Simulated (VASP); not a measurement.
# Shielding tensors and field gradients of KF (Carobbiite), part 2 of 3

Aim: NMR shielding tensors and field gradients of KF (Carobbiite). The cell is of the rock-salt type, one of the forms listed for this formula. The start is a cell from a database of measured crystal structures.

VASP 6.6.1, plane waves and PAW; the level of theory is named at each step.

So far. Step 2 (Ground state): The cell has a gap of 6.17 eV on this mesh.

## (3) Shielding tensors

This step: chemical shifts by linear response (GIPAW), PBE; plane waves and PAW (K_sv, F) (VASP 6.6.1).

LCHIMAG computes the induced currents by linear response. It needs tightly converged orbitals and a cutoff well above the default; LEFG adds the field gradients at no cost.

Contents of INCAR:

```
SYSTEM = KF
PREC = Accurate
ENCUT = 560
EDIFF = 1E-09
NELM = 100
ISMEAR = 0
SIGMA = 0.01
LREAL = .FALSE.
ALGO = Normal
GGA = PE
NBANDS = 14
LWAVE = .FALSE.
LCHARG = .FALSE.
KPAR = 2
LCHIMAG = .TRUE.
LEFG = .TRUE.
DQ = 0.001
ICHIBARE = 1
LNMR_SYM_RED = .TRUE.
```

Contents of POSCAR:

```
KF
1.0
    0.0000000000      2.6718500000      2.6718500000
    2.6718500000      0.0000000000      2.6718500000
    2.6718500000      2.6718500000      0.0000000000
K F
1 1
Direct
    0.0000000000      0.0000000000      0.0000000000
    0.5000000000      0.5000000000      0.5000000000
```

Contents of KPOINTS:

```
Automatic mesh
0
Gamma
6 6 6
0 0 0
```

The projector-augmented-wave data sets are K_sv and F (PBE family, release 64).

Run with:

```
$ mpirun -np 2 vasp_std
```

Output:

```text
[... set-up lines as in an earlier step ...]
 entering main loop
       N       E                     dE             d eps       ncg     rms          rms(c)
DAV:   1     0.117735553423E+03    0.11774E+03   -0.86304E+03   448   0.118E+03
DAV:   2    -0.420976024538E+01   -0.12195E+03   -0.11132E+03   614   0.304E+02
DAV:   3    -0.940057066842E+01   -0.51908E+01   -0.51678E+01   558   0.564E+01
DAV:   4    -0.955218907155E+01   -0.15162E+00   -0.15156E+00   614   0.836E+00
DAV:   5    -0.955361057760E+01   -0.14215E-02   -0.14208E-02   570   0.950E-01    0.633E+00
DAV:   6    -0.832017580153E+01    0.12334E+01   -0.37462E+00   478   0.159E+01    0.394E+00
DAV:   7    -0.829253195174E+01    0.27644E-01   -0.80540E-02   554   0.245E+00    0.227E+00
DAV:   8    -0.828855291858E+01    0.39790E-02   -0.54403E-02   502   0.243E+00    0.210E-01
DAV:   9    -0.829004888785E+01   -0.14960E-02   -0.50685E-03   568   0.591E-01    0.120E-01
DAV:  10    -0.829052198211E+01   -0.47309E-03   -0.58215E-04   516   0.210E-01    0.604E-02
DAV:  11    -0.829067643482E+01   -0.15445E-03   -0.17580E-04   460   0.107E-01    0.189E-02
DAV:  12    -0.829066997401E+01    0.64608E-05   -0.27119E-05   568   0.456E-02    0.480E-03
DAV:  13    -0.829067010363E+01   -0.12962E-06   -0.41061E-06   466   0.180E-02    0.270E-03
DAV:  14    -0.829067011677E+01   -0.13140E-07   -0.23622E-07   562   0.517E-03    0.514E-04
DAV:  15    -0.829067011314E+01    0.36223E-08   -0.14041E-08   522   0.111E-03    0.179E-04
DAV:  16    -0.829067011410E+01   -0.95179E-09   -0.19760E-09   498   0.396E-04
ion   1
     0.0000000    -0.0000000    -0.0000000     0.0000000     0.0000000    -0.0000000
     0.0000394    -0.0000000    -0.0000000     0.0000000     0.0000000    -0.0000000
     0.0000543    -0.0000000    -0.0000000     0.0000000     0.0000000    -0.0000000
     0.0000748    -0.0000000    -0.0000000     0.0000000     0.0000000    -0.0000000
     0.0001030    -0.0000000    -0.0000000     0.0000000     0.0000000    -0.0000000

     0.0000000    -0.0000000    -0.0000000     0.0000000     0.0000000    -0.0000000
     0.0000394    -0.0000000    -0.0000000     0.0000000     0.0000000    -0.0000000
     0.0000543    -0.0000000    -0.0000000     0.0000000     0.0000000    -0.0000000
     0.0000748    -0.0000000    -0.0000000     0.0000000     0.0000000    -0.0000000
     0.0001030    -0.0000000    -0.0000000     0.0000000     0.0000000    -0.0000000

ion   2
     0.0000000     0.0000000     0.0000000    -0.0000000     0.0000000    -0.0000000
     0.0000310     0.0000000     0.0000000    -0.0000000     0.0000000    -0.0000000
     0.0000427     0.0000000     0.0000000    -0.0000000     0.0000000    -0.0000000
     0.0000588     0.0000000     0.0000000    -0.0000000     0.0000000    -0.0000000
     0.0000810     0.0000000     0.0000000    -0.0000000     0.0000000    -0.0000000

     0.0000000     0.0000000     0.0000000    -0.0000000     0.0000000    -0.0000000
     0.0000310     0.0000000     0.0000000    -0.0000000     0.0000000    -0.0000000
     0.0000427     0.0000000     0.0000000    -0.0000000     0.0000000    -0.0000000
     0.0000588     0.0000000     0.0000000    -0.0000000     0.0000000    -0.0000000
     0.0000810     0.0000000     0.0000000    -0.0000000     0.0000000    -0.0000000

   1 F= -.82906701E+01 E0= -.82906701E+01  d E =-.842594E-39
DAV:   1    -0.193548345539E+03   -0.19355E+03    0.00000E+00     0   0.000E+00
DAV:   2    -0.193548345539E+03    0.00000E+00    0.00000E+00     0   0.000E+00
BDIR= 1  IDIR= 2  IQ= -1
DAV:   1    -0.387091729049E+03   -0.38709E+03   -0.89360E-03   508   0.886E-01
DAV:   2    -0.387091797642E+03   -0.68593E-04   -0.68593E-04   490   0.203E-01
DAV:   3    -0.387091797801E+03   -0.15921E-06   -0.15921E-06   598   0.104E-02
DAV:   4    -0.387091797804E+03   -0.28193E-08   -0.28668E-08   526   0.120E-03
DAV:   5    -0.387091797804E+03   -0.12034E-09   -0.98199E-10   484   0.150E-04
       N       E                     dE             d eps       ncg     rms
RMM:   1    -0.482152943213E+02   -0.48215E+02   -0.53949E+01   820   0.547E+01
RMM:   2    -0.491603650259E+02   -0.94507E+00   -0.47540E+00   933   0.670E+00
RMM:   3    -0.492345782332E+02   -0.74213E-01   -0.20224E-01   943   0.119E+00
RMM:   4    -0.492392553365E+02   -0.46771E-02   -0.17800E-02   964   0.257E-01
RMM:   5    -0.492395654926E+02   -0.31016E-03   -0.99876E-04   978   0.621E-02
RMM:   6    -0.492395956536E+02   -0.30161E-04   -0.12787E-04   933   0.171E-02
RMM:   7    -0.492395972775E+02   -0.16238E-05   -0.52832E-06   857   0.370E-03
RMM:   8    -0.492395973706E+02   -0.93144E-07   -0.28948E-07   709   0.834E-04
RMM:   9    -0.492395973761E+02   -0.55370E-08   -0.19600E-08   663   0.213E-04
RMM:  10    -0.492395973765E+02   -0.32929E-09   -0.92809E-10   607   0.727E-05
BDIR= 1  IDIR= 2  IQ=  0
DAV:   1    -0.387096716423E+03   -0.38710E+03   -0.41884E-11   374   0.631E-05
DAV:   2    -0.387096716423E+03   -0.27626E-10   -0.49753E-12   260   0.191E-05
       N       E                     dE             d eps       ncg     rms
RMM:   1    -0.482251487653E+02   -0.48225E+02   -0.53979E+01   820   0.547E+01
RMM:   2    -0.491725556532E+02   -0.94741E+00   -0.47654E+00   927   0.670E+00
RMM:   3    -0.492469821637E+02   -0.74427E-01   -0.20225E-01   920   0.119E+00
RMM:   4    -0.492516573233E+02   -0.46752E-02   -0.17814E-02   916   0.257E-01
RMM:   5    -0.492519673611E+02   -0.31004E-03   -0.99542E-04   921   0.619E-02
RMM:   6    -0.492519974238E+02   -0.30063E-04   -0.12763E-04   870   0.170E-02
RMM:   7    -0.492519990409E+02   -0.16171E-05   -0.52333E-06   799   0.365E-03
RMM:   8    -0.492519991334E+02   -0.92469E-07   -0.29020E-07   658   0.825E-04
RMM:   9    -0.492519991389E+02   -0.55227E-08   -0.19414E-08   598   0.212E-04
RMM:  10    -0.492519991392E+02   -0.32566E-09   -0.92350E-10   548   0.730E-05
BDIR= 1  IDIR= 2  IQ=  1
DAV:   1    -0.387101522897E+03   -0.38710E+03   -0.89377E-03   502   0.886E-01
DAV:   2    -0.387101591491E+03   -0.68594E-04   -0.68594E-04   490   0.203E-01
DAV:   3    -0.387101591652E+03   -0.16092E-06   -0.16102E-06   600   0.105E-02
DAV:   4    -0.387101591655E+03   -0.26859E-08   -0.26275E-08   532   0.112E-03
DAV:   5    -0.387101591655E+03   -0.85379E-10   -0.77050E-10   482   0.130E-04
       N       E                     dE             d eps       ncg     rms
RMM:   1    -0.482347624348E+02   -0.48235E+02   -0.54011E+01   818   0.547E+01
RMM:   2    -0.491845326403E+02   -0.94977E+00   -0.47769E+00   933   0.670E+00
RMM:   3    -0.492591771193E+02   -0.74644E-01   -0.20226E-01   945   0.119E+00
RMM:   4    -0.492638499200E+02   -0.46728E-02   -0.17833E-02   963   0.257E-01
[...]
RLQ:   9    -0.111478022018E+01   -0.16336E-09   -0.35211E-10   488   0.590E-05
BDIR= 3  IDIR= 1  IQ= -1
DAV:   1    -0.387100135768E+03   -0.38710E+03   -0.87270E-03   508   0.885E-01
DAV:   2    -0.387100208134E+03   -0.72367E-04   -0.72367E-04   502   0.204E-01
DAV:   3    -0.387100208408E+03   -0.27323E-06   -0.27316E-06   618   0.108E-02
DAV:   4    -0.387100208410E+03   -0.24430E-08   -0.24603E-08   550   0.984E-04
DAV:   5    -0.387100208410E+03   -0.51614E-10   -0.61672E-10   454   0.106E-04
       N       E                     dE             d eps       ncg     rms
RMM:   1    -0.481078231200E+02   -0.48108E+02   -0.51973E+01   809   0.547E+01
RMM:   2    -0.490346718463E+02   -0.92685E+00   -0.48874E+00   948   0.680E+00
RMM:   3    -0.491049120665E+02   -0.70240E-01   -0.21524E-01   948   0.127E+00
RMM:   4    -0.491091380777E+02   -0.42260E-02   -0.18263E-02   973   0.265E-01
RMM:   5    -0.491095535692E+02   -0.41549E-03   -0.15093E-03   998   0.780E-02
RMM:   6    -0.491095836511E+02   -0.30082E-04   -0.10375E-04   962   0.183E-02
RMM:   7    -0.491095864144E+02   -0.27633E-05   -0.10662E-05   891   0.532E-03
RMM:   8    -0.491095865926E+02   -0.17821E-06   -0.47196E-07   738   0.121E-03
RMM:   9    -0.491095866114E+02   -0.18751E-07   -0.91033E-08   697   0.373E-04
RMM:  10    -0.491095866122E+02   -0.81053E-09   -0.19393E-09   639   0.991E-05
BDIR= 3  IDIR= 1  IQ=  0
DAV:   1    -0.387096716423E+03   -0.38710E+03   -0.41796E-11   374   0.631E-05
DAV:   2    -0.387096716423E+03   -0.87880E-10   -0.50692E-12   260   0.191E-05
       N       E                     dE             d eps       ncg     rms
RMM:   1    -0.481108213148E+02   -0.48111E+02   -0.51986E+01   807   0.547E+01
RMM:   2    -0.490389924075E+02   -0.92817E+00   -0.48939E+00   948   0.680E+00
RMM:   3    -0.491094127611E+02   -0.70420E-01   -0.21582E-01   935   0.127E+00
RMM:   4    -0.491136509762E+02   -0.42382E-02   -0.18300E-02   945   0.265E-01
RMM:   5    -0.491140680591E+02   -0.41708E-03   -0.15101E-03   961   0.779E-02
RMM:   6    -0.491140979594E+02   -0.29900E-04   -0.10348E-04   914   0.182E-02
RMM:   7    -0.491141007192E+02   -0.27599E-05   -0.10601E-05   845   0.528E-03
RMM:   8    -0.491141008961E+02   -0.17689E-06   -0.46785E-07   690   0.119E-03
RMM:   9    -0.491141009146E+02   -0.18523E-07   -0.89726E-08   639   0.368E-04
RMM:  10    -0.491141009154E+02   -0.79584E-09   -0.19068E-09   583   0.986E-05
BDIR= 3  IDIR= 1  IQ=  1
DAV:   1    -0.387093230560E+03   -0.38709E+03   -0.87259E-03   514   0.885E-01
DAV:   2    -0.387093302910E+03   -0.72350E-04   -0.72350E-04   502   0.204E-01
DAV:   3    -0.387093303182E+03   -0.27146E-06   -0.27139E-06   616   0.108E-02
DAV:   4    -0.387093303184E+03   -0.26420E-08   -0.27163E-08   544   0.107E-03
DAV:   5    -0.387093303184E+03   -0.64404E-10   -0.83385E-10   456   0.124E-04
       N       E                     dE             d eps       ncg     rms
RMM:   1    -0.481134595754E+02   -0.48113E+02   -0.51999E+01   805   0.547E+01
RMM:   2    -0.490429278628E+02   -0.92947E+00   -0.49003E+00   948   0.680E+00
RMM:   3    -0.491135236609E+02   -0.70596E-01   -0.21639E-01   948   0.127E+00
RMM:   4    -0.491177736028E+02   -0.42499E-02   -0.18336E-02   973   0.265E-01
RMM:   5    -0.491181922883E+02   -0.41869E-03   -0.15227E-03   999   0.782E-02
RMM:   6    -0.491182227094E+02   -0.30421E-04   -0.10470E-04   963   0.184E-02
RMM:   7    -0.491182255032E+02   -0.27938E-05   -0.10792E-05   893   0.534E-03
RMM:   8    -0.491182256837E+02   -0.18048E-06   -0.47530E-07   736   0.122E-03
RMM:   9    -0.491182257026E+02   -0.18927E-07   -0.91916E-08   696   0.375E-04
RMM:  10    -0.491182257034E+02   -0.82159E-09   -0.19562E-09   639   0.993E-05
BDIR= 3  IDIR= 2  IQ= -1
DAV:   1    -0.387091729049E+03   -0.38709E+03   -0.89360E-03   508   0.886E-01
DAV:   2    -0.387091797642E+03   -0.68593E-04   -0.68593E-04   490   0.203E-01
DAV:   3    -0.387091797801E+03   -0.15910E-06   -0.15921E-06   598   0.104E-02
DAV:   4    -0.387091797804E+03   -0.28513E-08   -0.28669E-08   526   0.120E-03
DAV:   5    -0.387091797804E+03   -0.15848E-09   -0.98176E-10   484   0.150E-04
       N       E                     dE             d eps       ncg     rms
RMM:   1    -0.494996619773E+02   -0.49500E+02   -0.56209E+01   791   0.549E+01
RMM:   2    -0.506493837610E+02   -0.11497E+01   -0.57960E+00   934   0.731E+00
RMM:   3    -0.507379660702E+02   -0.88582E-01   -0.25041E-01   932   0.138E+00
RMM:   4    -0.507435563628E+02   -0.55903E-02   -0.24729E-02   964   0.305E-01
RMM:   5    -0.507440303767E+02   -0.47401E-03   -0.16077E-03   985   0.842E-02
RMM:   6    -0.507440653684E+02   -0.34992E-04   -0.13459E-04   932   0.206E-02
RMM:   7    -0.507440683121E+02   -0.29437E-05   -0.10658E-05   873   0.572E-03
RMM:   8    -0.507440685122E+02   -0.20005E-06   -0.58975E-07   709   0.135E-03
RMM:   9    -0.507440685320E+02   -0.19865E-07   -0.95618E-08   669   0.405E-04
RMM:  10    -0.507440685329E+02   -0.87120E-09   -0.23681E-09   628   0.111E-04
BDIR= 3  IDIR= 2  IQ=  0
DAV:   1    -0.387096716423E+03   -0.38710E+03   -0.41503E-11   374   0.631E-05
DAV:   2    -0.387096716423E+03    0.43713E-10   -0.43250E-12   260   0.191E-05
       N       E                     dE             d eps       ncg     rms
RMM:   1    -0.494923390508E+02   -0.49492E+02   -0.56180E+01   792   0.549E+01
RMM:   2    -0.506392081220E+02   -0.11469E+01   -0.57814E+00   934   0.731E+00
RMM:   3    -0.507274348738E+02   -0.88227E-01   -0.24983E-01   918   0.138E+00
RMM:   4    -0.507330118764E+02   -0.55770E-02   -0.24686E-02   935   0.305E-01
RMM:   5    -0.507334833836E+02   -0.47151E-03   -0.15962E-03   945   0.839E-02
RMM:   6    -0.507335178930E+02   -0.34509E-04   -0.13328E-04   883   0.205E-02
RMM:   7    -0.507335207871E+02   -0.28941E-05   -0.10393E-05   826   0.566E-03
RMM:   8    -0.507335209848E+02   -0.19765E-06   -0.58660E-07   661   0.134E-03
RMM:   9    -0.507335210046E+02   -0.19827E-07   -0.95729E-08   611   0.401E-04
RMM:  10    -0.507335210054E+02   -0.85636E-09   -0.23176E-09   574   0.110E-04
BDIR= 3  IDIR= 2  IQ=  1
DAV:   1    -0.387101522897E+03   -0.38710E+03   -0.89377E-03   502   0.886E-01
DAV:   2    -0.387101591491E+03   -0.68594E-04   -0.68594E-04   490   0.203E-01
DAV:   3    -0.387101591652E+03   -0.16120E-06   -0.16102E-06   600   0.105E-02
DAV:   4    -0.387101591655E+03   -0.25941E-08   -0.26275E-08   532   0.112E-03
DAV:   5    -0.387101591655E+03   -0.10402E-10   -0.77202E-10   482   0.130E-04
       N       E                     dE             d eps       ncg     rms
RMM:   1    -0.494846636428E+02   -0.49485E+02   -0.56152E+01   792   0.549E+01
RMM:   2    -0.506286365838E+02   -0.11440E+01   -0.57665E+00   934   0.730E+00
RMM:   3    -0.507165006389E+02   -0.87864E-01   -0.24921E-01   933   0.138E+00
RMM:   4    -0.507220634673E+02   -0.55628E-02   -0.24639E-02   964   0.304E-01
RMM:   5    -0.507225324341E+02   -0.46897E-03   -0.15929E-03   985   0.839E-02
RMM:   6    -0.507225669631E+02   -0.34529E-04   -0.13276E-04   934   0.205E-02
RMM:   7    -0.507225698719E+02   -0.29088E-05   -0.10533E-05   869   0.568E-03
RMM:   8    -0.507225700693E+02   -0.19737E-06   -0.58449E-07   703   0.135E-03
RMM:   9    -0.507225700889E+02   -0.19637E-07   -0.94600E-08   669   0.402E-04
RMM:  10    -0.507225700898E+02   -0.85675E-09   -0.23405E-09   626   0.111E-04
       N       E                     dE             d eps       ncg     rms
RLQ:   1    -0.101053713762E+01   -0.10105E+01   -0.46627E+00   682   0.199E+01
RLQ:   2    -0.104455959368E+01   -0.34022E-01   -0.10065E-01   773   0.950E-01
RLQ:   3    -0.104623905578E+01   -0.16795E-02   -0.50346E-03   789   0.167E-01
RLQ:   4    -0.104635107974E+01   -0.11202E-03   -0.49212E-04   757   0.385E-02
RLQ:   5    -0.104636140734E+01   -0.10328E-04   -0.29376E-05   697   0.952E-03
RLQ:   6    -0.104636201258E+01   -0.60524E-06   -0.18531E-06   587   0.216E-03
RLQ:   7    -0.104636206488E+01   -0.52294E-07   -0.21641E-07   513   0.596E-04
RLQ:   8    -0.104636206725E+01   -0.23771E-08   -0.37180E-09   427   0.133E-04
RLQ:   9    -0.104636206738E+01   -0.12558E-09   -0.33852E-10   396   0.554E-05
```

Wall time 3.9 min (2 MPI ranks of AMD EPYC 7R43, shared host); peak memory 0.33 GiB; 7.8 min of CPU time.

OUTCAR, selected parts (step 3):

```text
The static configuration has the point symmetry O_h .

 Found     16 irreducible k-points:

   dimension x,y,z NGX =    30 NGY =   30 NGZ =   30
   dimension x,y,z NGXF=    60 NGYF=   60 NGZF=   60

   ENCUT  =  560.0 eV  41.16 Ry    6.42 a.u.   7.29  7.29  7.29*2*pi/ulx,y,z

   NELECT =      16.0000    total number of electrons

  Total        0.3448942      0.3448942      0.3448942      0.0000000     -0.0000000     -0.0000000
  in kB       14.4853925     14.4853925     14.4853925      0.0000000     -0.0000000     -0.0000000
  external PRESSURE =      14.4853925 kB  Pullay stress =       0.0000000 kB

  energy-cutoff  :      560.00
  volume of cell :       38.15
      direct lattice vectors                 reciprocal lattice vectors
     0.000000000  2.671850000  2.671850000    -0.187136254  0.187136254  0.187136254
     2.671850000  0.000000000  2.671850000     0.187136254 -0.187136254  0.187136254
     2.671850000  2.671850000  0.000000000     0.187136254  0.187136254 -0.187136254

 POSITION                                       TOTAL-FORCE (eV/Angst)
 -----------------------------------------------------------------------------------
      0.00000      0.00000      0.00000         0.000000      0.000000      0.000000
      2.67185      2.67185      2.67185        -0.000000     -0.000000     -0.000000
 -----------------------------------------------------------------------------------
    total drift:                                0.000000      0.000000      0.000000

 Electric field gradients after diagonalization (V/A^2)
 (convention: |V_zz| > |V_xx| > |V_yy|)
----------------------------------------------------------------------
 ion       V_xx      V_yy      V_zz     asymmetry (V_yy - V_xx)/ V_zz
----------------------------------------------------------------------
   1       0.000     0.000    -0.001       0.000
   2       0.005     0.005    -0.009       0.000
----------------------------------------------------------------------

  ORBITAL MAGNETIC SUSCEPTIBILITY, excluding core contribution
 -------------------------------------------------------------
  Approximate magnetic susceptibility, pGv (10^-6 cm^3/mole)
     1        -18.667084          0.000000          0.000000
     2          0.000000        -18.667084          0.000000
     3          0.000000          0.000000        -18.667084
 -------------------------------------------------------------
  Approximate magnetic susceptibility, vGv (10^-6 cm^3/mole)
     1        -16.623446          0.000000          0.000000
     2          0.000000        -16.623446         -0.000000
     3         -0.000000          0.000000        -16.623446

  CSA tensor (J. Mason, Solid State Nucl. Magn. Reson. 2, 285 (1993))
  for chemical shielding  (including the isotropic core contribution)

  BDIR labels direction of applied magnetic field (i.e. B0)
  For BDIR==1, B0 along x-axis, etc.
  Induced field listed along cartesian directions for each BDIR
 ------------------------------------------------------------------------------------------
                 EXCLUDING G=0 CONTRIBUTION              INCLUDING G=0 CONTRIBUTION
 ------------------------------------------------------------------------------------------
  ion  BDIR            X           Y           Z                X           Y           Z
          (   iso_shield        span        skew ) (   iso_shield        span        skew )
 ------------------------------------------------------------------------------------------
    1     1    1172.8856      0.0000      0.0000        1180.0878      0.0000      0.0000
          2      -0.0000   1172.8856      0.0000          -0.0000   1180.0878      0.0000
          3       0.0000      0.0000   1172.8856           0.0000      0.0000   1180.0878
          (    1172.8856      0.0000      0.0000 ) (    1180.0878      0.0000      0.0000 )

    2     1     257.1662      0.0000     -0.0000         264.3685      0.0000     -0.0000
          2      -0.0000    257.1662      0.0000          -0.0000    264.3685      0.0000
          3      -0.0000     -0.0000    257.1662          -0.0000     -0.0000    264.3685
          (     257.1662      0.0000      0.0000 ) (     264.3685      0.0000      0.0000 )
 ------------------------------------------------------------------------------------------

[... 5 parts as in an earlier step ...]

[... 1 further part left out ...]
```

Numbers from this step:

| Item | Value |
| --- | --- |
| free energy (TOTEN) | -8.291 eV |
| pressure | 1.449 GPa |

Valence and core; the G = 0 term is that of a spherical sample. NMR shielding, by row:

| atom | isotropic shielding (ppm) | span (ppm) | skew | isotropic shielding without the G = 0 term (ppm) |
| --- | --- | --- | --- | --- |
| K1 | 1180 | 0 | - | 1173 |
| F2 | 264.4 | 0 | - | 257.2 |

Electric field gradients, by row:

| atom | Vxx (V/Å²) | Vyy (V/Å²) | Vzz (V/Å²) | asymmetry |
| --- | --- | --- | --- | --- |
| K1 | 0 | 0 | -0.001 | - |
| F2 | 0.005 | 0.005 | -0.009 | - |

[end of part 2 of 3]

[Lines on the potential files, build, host, timing and source positions are cut from VASP's logs without a mark.]

[Logs are printed without paths, hosts, clocks, repeated set-up lines and the standing remarks that a program may print on its own settings, such as how far it seeks lower states.]

[Hosts, paths, dates, database ids (printed as entryN), source tags and the programs' standing remarks are cut or masked in the printed files.]
